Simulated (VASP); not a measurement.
# CaSi2Au2 (I4/mmm) in VASP: further runs

CaSi2Au2 is run at these levels: PBEsol; tasks: single point.

Program: VASP 6.6.1. These are calculated values, not measurements. Logs are shortened: lines on timing, memory, paths and dates and some standing lists are left out, and cuts for length are marked.

## 1. The cell of the first run

The structure is tetragonal, space group I4/mmm (No. 139). Conventional cell: a = 4.248 Å, b = 4.248 Å, c = 9.951 Å, α = 90.00°, β = 90.00°, γ = 90.00°. Within 4.3 Å of Ca (site symmetry 4/mmm) lie 10 Si at 3.21 to 3.84 Å and 8 Au at 3.27 Å and 4 Ca at 4.25 Å. Si (site symmetry 4mm) has 1 Si at 2.28 Å and 4 Au at 2.52 Å within 3.0 Å. Within 3.3 Å of Au (site symmetry -4m2) lie 4 Si at 2.52 Å and 4 Au at 3.00 Å and 4 Ca at 3.27 Å.

## 2. Single point, PBEsol (17.96 Å³/atom)

Contents of INCAR:

```
SYSTEM = CaSi2Au2
PREC = Accurate
ENCUT = 520
EDIFF = 1E-7
ISMEAR = 0
SIGMA = 0.1
LREAL = .FALSE.
LASPH = .TRUE.
NELM = 80
ALGO = Fast
ISIF = 2
LWAVE = .FALSE.
LCHARG = .FALSE.
GGA = PS
NBANDS = 28
```

Contents of KPOINTS:

```
Automatic mesh
0
G
  12 12 12
  0 0 0
```

Contents of POSCAR:

```
CaSi2Au2
1.0
   -2.1240390126      2.1240390126      4.9754397347
    2.1240390126     -2.1240390126      4.9754397347
    2.1240390126      2.1240390126     -4.9754397347
Ca Si Au
1 2 2
Direct
    0.0000000000      0.0000000000      0.0000000000
    0.3855215739      0.3855215739      0.0000000000
    0.6144784261      0.6144784261      0.0000000000
    0.7500000000      0.2500000000      0.5000000000
    0.2500000000      0.7500000000      0.5000000000
```

Potentials or basis: VASP PAW PBE potentials, release 64 (Ca_sv, Si, Au).

Started as:

```console
$ cat potpaw_PBE.64/Ca_sv/POTCAR potpaw_PBE.64/Si/POTCAR potpaw_PBE.64/Au/POTCAR > POTCAR
$ mpirun -np 1 vasp_std > vasp.out
```

OUTCAR:

```text
SYSTEM = CaSi2Au2
   PREC = Accurate
   ENCUT = 520
   EDIFF = 1E-7
   ISMEAR = 0
   LREAL = .FALSE.
   LASPH = .TRUE.
   NELM = 80
   ISIF = 2
   GGA = PS

 ion  position               nearest neighbor table
   1  0.000  0.000  0.000-   4 3.27   5 3.27   4 3.27   5 3.27   4 3.27   5 3.27   4 3.27   5 3.27

   2  0.386  0.386  0.000-   3 2.28   4 2.52   5 2.52   5 2.52   4 2.52
   3  0.614  0.614  0.000-   2 2.28   4 2.52   5 2.52   4 2.52   5 2.52
   4  0.750  0.250  0.500-   2 2.52   3 2.52   2 2.52   3 2.52   5 3.00   5 3.00   5 3.00   5 3.00
                             1 3.27   1 3.27   1 3.27   1 3.27
   5  0.250  0.750  0.500-   2 2.52   3 2.52   2 2.52   3 2.52   4 3.00   4 3.00   4 3.00   4 3.00
                             1 3.27   1 3.27   1 3.27   1 3.27

  LATTYP: Found a body centered tetragonal cell.
 ALAT       =     4.2480780252
 C/A-ratio  =     2.3424427260

  Lattice vectors:

 A1 = (  -2.1240390126,   2.1240390126,   4.9754397347)
 A2 = (   2.1240390126,  -2.1240390126,   4.9754397347)
 A3 = (   2.1240390126,   2.1240390126,  -4.9754397347)

Analysis of symmetry for initial positions (statically):
=====================================================================
 Subroutine PRICEL returns:
 Original cell was already a primitive cell.

 Routine SETGRP: Setting up the symmetry group for a
 body centered tetragonal supercell.

 Subroutine GETGRP returns: Found 16 space group operations
 (whereof 16 operations were pure point group operations)
 out of a pool of 16 trial point group operations.

The static configuration has the point symmetry D_4h.

Analysis of symmetry for dynamics (positions and initial velocities):
=====================================================================
 Subroutine PRICEL returns:
 Original cell was already a primitive cell.

 Routine SETGRP: Setting up the symmetry group for a
 body centered tetragonal supercell.

 Subroutine GETGRP returns: Found 16 space group operations
 (whereof 16 operations were pure point group operations)
 out of a pool of 16 trial point group operations.

The dynamic configuration has the point symmetry D_4h.

 Subroutine INISYM returns: Found 16 space group operations
 (whereof 16 operations are pure point group operations),
 and found     1 'primitive' translations

----------------------------------------------------------------------------------------

                                     Primitive cell

  volume of cell :      89.7876

  direct lattice vectors                    reciprocal lattice vectors
    -2.124039013  2.124039013  4.975439735     0.000000000  0.235400573  0.100493630
     2.124039013 -2.124039013  4.975439735     0.235400573  0.000000000  0.100493630
     2.124039013  2.124039013 -4.975439735     0.235400573  0.235400573  0.000000000

  length of vectors
     5.811891603  5.811891603  5.811891603     0.255953901  0.255953901  0.332906683

  position of ions in fractional coordinates (direct lattice)
     0.000000000  0.000000000  0.000000000
     0.385521574  0.385521574  0.000000000
     0.614478426  0.614478426  0.000000000
     0.750000000  0.250000000  0.500000000
     0.250000000  0.750000000  0.500000000

  ion indices of the primitive-cell ions
   primitive index   ion index
                 1           1
                 2           2
                 3           3
                 4           4
                 5           5

----------------------------------------------------------------------------------------

 KPOINTS: Automatic mesh

Automatic generation of k-mesh.
 Grid dimensions read from file:
 generate k-points for:   12   12   12

 Generating k-lattice:

  Cartesian coordinates                     Fractional coordinates (reciprocal lattice)
     0.000000000  0.019616714  0.008374469     0.083333333  0.000000000  0.000000000
     0.019616714  0.000000000  0.008374469     0.000000000  0.083333333  0.000000000
     0.019616714  0.019616714  0.000000000     0.000000000  0.000000000  0.083333333

  Length of vectors
     0.021329492  0.021329492  0.027742224

  Shift w.r.t. Gamma in fractional coordinates (k-lattice)
     0.000000000  0.000000000  0.000000000

 Subroutine IBZKPT returns following result:
 ===========================================

 Found    163 irreducible k-points:

 Following reciprocal coordinates:
            Coordinates               Weight
  0.000000  0.000000  0.000000      1.000000
  0.083333 -0.000000  0.000000      8.000000
  0.166667 -0.000000  0.000000      8.000000
  0.250000 -0.000000  0.000000      8.000000
  0.333333 -0.000000  0.000000      8.000000
  0.416667 -0.000000  0.000000      8.000000
[... 16 lines left out ...]
  0.500000  0.166667  0.000000     16.000000
 -0.416667  0.166667 -0.000000     16.000000
 [... further k-points ...]
   k-points           NKPTS =    163   k-points in BZ     NKDIM =    163   number of bands    NBANDS=     28
   number of dos      NEDOS =    301   number of ions     NIONS =      5
   total plane-waves  NPLWV = 110592
   dimension x,y,z NGX =    48 NGY =   48 NGZ =   48
   dimension x,y,z NGXF=    96 NGYF=   96 NGZF=   96
   ions per type =               1   2   2
   NGX,Y,Z   is equivalent  to a cutoff of  13.73, 13.73, 13.73 a.u.
   NGXF,Y,Z  is equivalent  to a cutoff of  27.46, 27.46, 27.46 a.u.
 SYSTEM =  CaSi2Au2
   PREC   = accura    normal or accurate (medium, high low for compatibility)
   ISTART =      0    job   : 0-new  1-cont  2-samecut
   ICHARG =      2    charge: 1-file 2-atom 10-const
   ISPIN  =      1    spin polarized calculation?
   LNONCOLLINEAR =      F non collinear calculations
   LSORBIT =      F    spin-orbit coupling
   LASPH  =      T    aspherical Exc in radial PAW
   ENCUT  =  520.0 eV  38.22 Ry    6.18 a.u.  10.81 10.81 10.81*2*pi/ulx,y,z
   NELM   =     80;   NELMIN=  2; NELMDL= -5     # of ELM steps
   EDIFF  = 0.1E-06   stopping-criterion for ELM
   LREAL  =      F    real-space projection
   EDIFFG = 0.1E-05   stopping-criterion for IOM
   NSW    =      0    number of steps for IOM
   IBRION =     -1    ionic relax: 0-MD 1-quasi-New 2-CG
   NFREE  =      0    steps in history (QN), initial steepest desc. (CG)
   ISIF   =      2    stress and relaxation
   ISYM   =      2    0-nonsym 1-usesym 2-fastsym
   POTIM  = 0.5000    time-step for ionic-motion
   TEBEG  =    0.0;   TEEND  =   0.0 temperature during run
   PSTRESS=    0.0 pullay stress
   NELECT =      40.0000    total number of electrons
   NUPDOWN=      -1.0000    fix difference up-down
   EMIN   =  10.00;   EMAX   =-10.00  energy-range for DOS
   EFERMI =   0.00;   METHOD = LEGACY
   ISMEAR =     0;   SIGMA  =   0.10  broadening in eV -4-tet -1-fermi 0-gaus
   EFERMI_NEDOS =   21; number of points for ismear=-14 and -15
   IALGO  =     68    algorithm
   IMIX   =      4    mixing-type and parameters
     AMIX     =   0.40;   BMIX     =  1.00
     AMIX_MAG =   1.60;   BMIX_MAG =  1.00
  volume/ion in A,a.u.               =      17.96       121.18
  Fermi-wavevector in a.u.,A,eV,Ry     =   1.250324  2.362770 21.270136  1.563311
  Thomas-Fermi vector in A             =   2.384324
   LORBIT       =      0    0 simple, 1 ext, 2 COOP (PROOUT), +10 PAW based schemes
   GGA     = PS    functional components
   LHFCALC =     F    Hartree Fock is set to
   AEXX    =    0.0000 exact exchange contribution
   IVDW    =     0    specifies the selected vdW correction
   LEPSILON=     F    determine dielectric tensor
   LRPA    =     F    only Hartree local field effects (RPA)
 non-spin polarized calculation
 RMM-DIIS sequential band-by-band and
 Gauss-broadening in eV      SIGMA  =   0.10
  energy-cutoff  :      520.00
  volume of cell :       89.79
 maximum number of plane-waves:      2446
 NGX is ok and might be reduce to    48
   NGX = 21   NGY = 21   NGZ = 21

 number of electron      40.0000000 magnetization

 Free energy of the ion-electron system (eV)
  ---------------------------------------------------
  ext. energy  EPLUGINS =         0.00000000
  ---------------------------------------------------
  free energy    TOTEN  =       -24.18668423 eV

  energy without entropy =      -24.18043430  energy(sigma->0) =      -24.18355927

 E-fermi :   8.0460     XC(G=0): -11.2635

 val. band max:        8.0318785597   @ k =   0.2500   0.1667   0.0833
 cond. band min:       8.0479751182   @ k =   0.0833   0.0833   0.0833
 fundamental gap:      0.0160965585
 Fermi energy:         8.0460237443

 k-point     1 :       0.0000    0.0000    0.0000
  band No.  band energies     occupation
      1     -32.5136      2.00000
      2     -13.6655      2.00000
      3     -13.6340      2.00000
      4     -13.6340      2.00000
      5      -3.6339      2.00000
      6      -0.8216      2.00000
[... 20 lines left out ...]
     27      13.2984      0.00000
     28      13.3404      0.00000

 k-point     2 :       0.0833   -0.0000    0.0000
  band No.  band energies     occupation
      1     -32.5135      2.00000
      2     -13.6655      2.00000
      3     -13.6375      2.00000
      4     -13.6336      2.00000
      5      -3.5679      2.00000
      6      -0.8137      2.00000
[... 20 lines left out ...]
     27      12.4881      0.00000
     28      13.2821      0.00000

 k-point     3 :       0.1667   -0.0000    0.0000
  band No.  band energies     occupation
      1     -32.5131      2.00000
      2     -13.6653      2.00000
      3     -13.6468      2.00000
      4     -13.6325      2.00000
      5      -3.3761      2.00000
      6      -0.7979      2.00000
[... 20 lines left out ...]
     27      12.4442      0.00000
     28      13.0843      0.00000

 k-point     4 :       0.2500   -0.0000    0.0000
  band No.  band energies     occupation
      1     -32.5126      2.00000
      2     -13.6653      2.00000
      3     -13.6592      2.00000
      4     -13.6310      2.00000
      5      -3.0785      2.00000
      6      -0.7978      2.00000
[... 578 lines left out ...]
     27      13.0534      0.00000
     28      13.2778      0.00000

 k-point    23 :       0.5000    0.1667    0.0000
  band No.  band energies     occupation
      1     -32.5111      2.00000
      2     -13.6819      2.00000
      3     -13.6627      2.00000
      4     -13.6394      2.00000
      5      -2.1327      2.00000
      6      -0.8538      2.00000
[... 20 lines left out ...]
     27      13.0762      0.00000
     28      13.3480      0.00000

 k-point    24 :      -0.4167    0.1667   -0.0000
  band No.  band energies     occupation
      1     -32.5113      2.00000
      2     -13.6787      2.00000
      3     -13.6624      2.00000
      4     -13.6399      2.00000
      5      -2.3377      2.00000
      6      -0.6807      2.00000
[... 20 lines left out ...]
     27      12.9789      0.00000
     28      13.8026      0.00000

 [... further k-points ...]

------------------------ aborting loop because EDIFF is reached ----------------------------------------

  FORCE on cell =-STRESS in cart. coord.  units (eV):
  Direction    XX          YY          ZZ          XY          YZ          ZX
  --------------------------------------------------------------------------------------
  -------------------------------------------------------------------------------------
  Total        1.9013588      1.9013588      1.9469229      0.0000000      0.0000000     -0.0000000
  in kB       33.9279971     33.9279971     34.7410473      0.0000000      0.0000000     -0.0000000
  external PRESSURE =      34.1990138 kB  Pullay stress =       0.0000000 kB

 VOLUME and BASIS-vectors are now :
 -----------------------------------------------------------------------------
  energy-cutoff  :      520.00
  volume of cell :       89.79
      direct lattice vectors                 reciprocal lattice vectors
    -2.124039013  2.124039013  4.975439735     0.000000000  0.235400573  0.100493630
     2.124039013 -2.124039013  4.975439735     0.235400573  0.000000000  0.100493630
     2.124039013  2.124039013 -4.975439735     0.235400573  0.235400573  0.000000000

 POSITION                                       TOTAL-FORCE (eV/Angst)
 -----------------------------------------------------------------------------------
      0.00000      0.00000      0.00000        -0.000000     -0.000000      0.000000
      0.00000      0.00000      3.83628         0.000000      0.000000     -0.026786
      0.00000      0.00000      6.11460         0.000000      0.000000      0.026786
      0.00000      2.12404      2.48772        -0.000000     -0.000000      0.000000
      2.12404      0.00000      2.48772        -0.000000     -0.000000      0.000000
 -----------------------------------------------------------------------------------
    total drift:                                0.000000     -0.000000      0.000000

  FREE ENERGIE OF THE ION-ELECTRON SYSTEM (eV)
  ---------------------------------------------------
  free  energy   TOTEN  =       -24.1866842311 eV

  energy  without entropy=      -24.1804343014  energy(sigma->0) =      -24.18355927
```

It took 9.9 min on 1 thread of Intel Xeon 6975P-C (Granite Rapids), shared host; peak memory 0.62 GiB.

Results:

```
Free energy            : -24.1867 eV
Pressure               : 3.4 GPa
Largest force          : 0.027 eV/Å
Band gap on the k mesh : zero (bands 20 and 21 overlap by 3.51 eV)
```

Forces in eV/Å, atoms in the order of the input:
```
Ca   0.000  0.000  0.000
Si   0.000  0.000 -0.027
Si   0.000  0.000  0.027
Au   0.000  0.000  0.000
Au   0.000  0.000  0.000
```

Caveat: the cell stands under pressure; the PAW data sets were made with another functional, which shifts forces and pressure a little; spin-orbit coupling is left out, which moves the levels of the heavy elements.

[end of part 1 of 2]
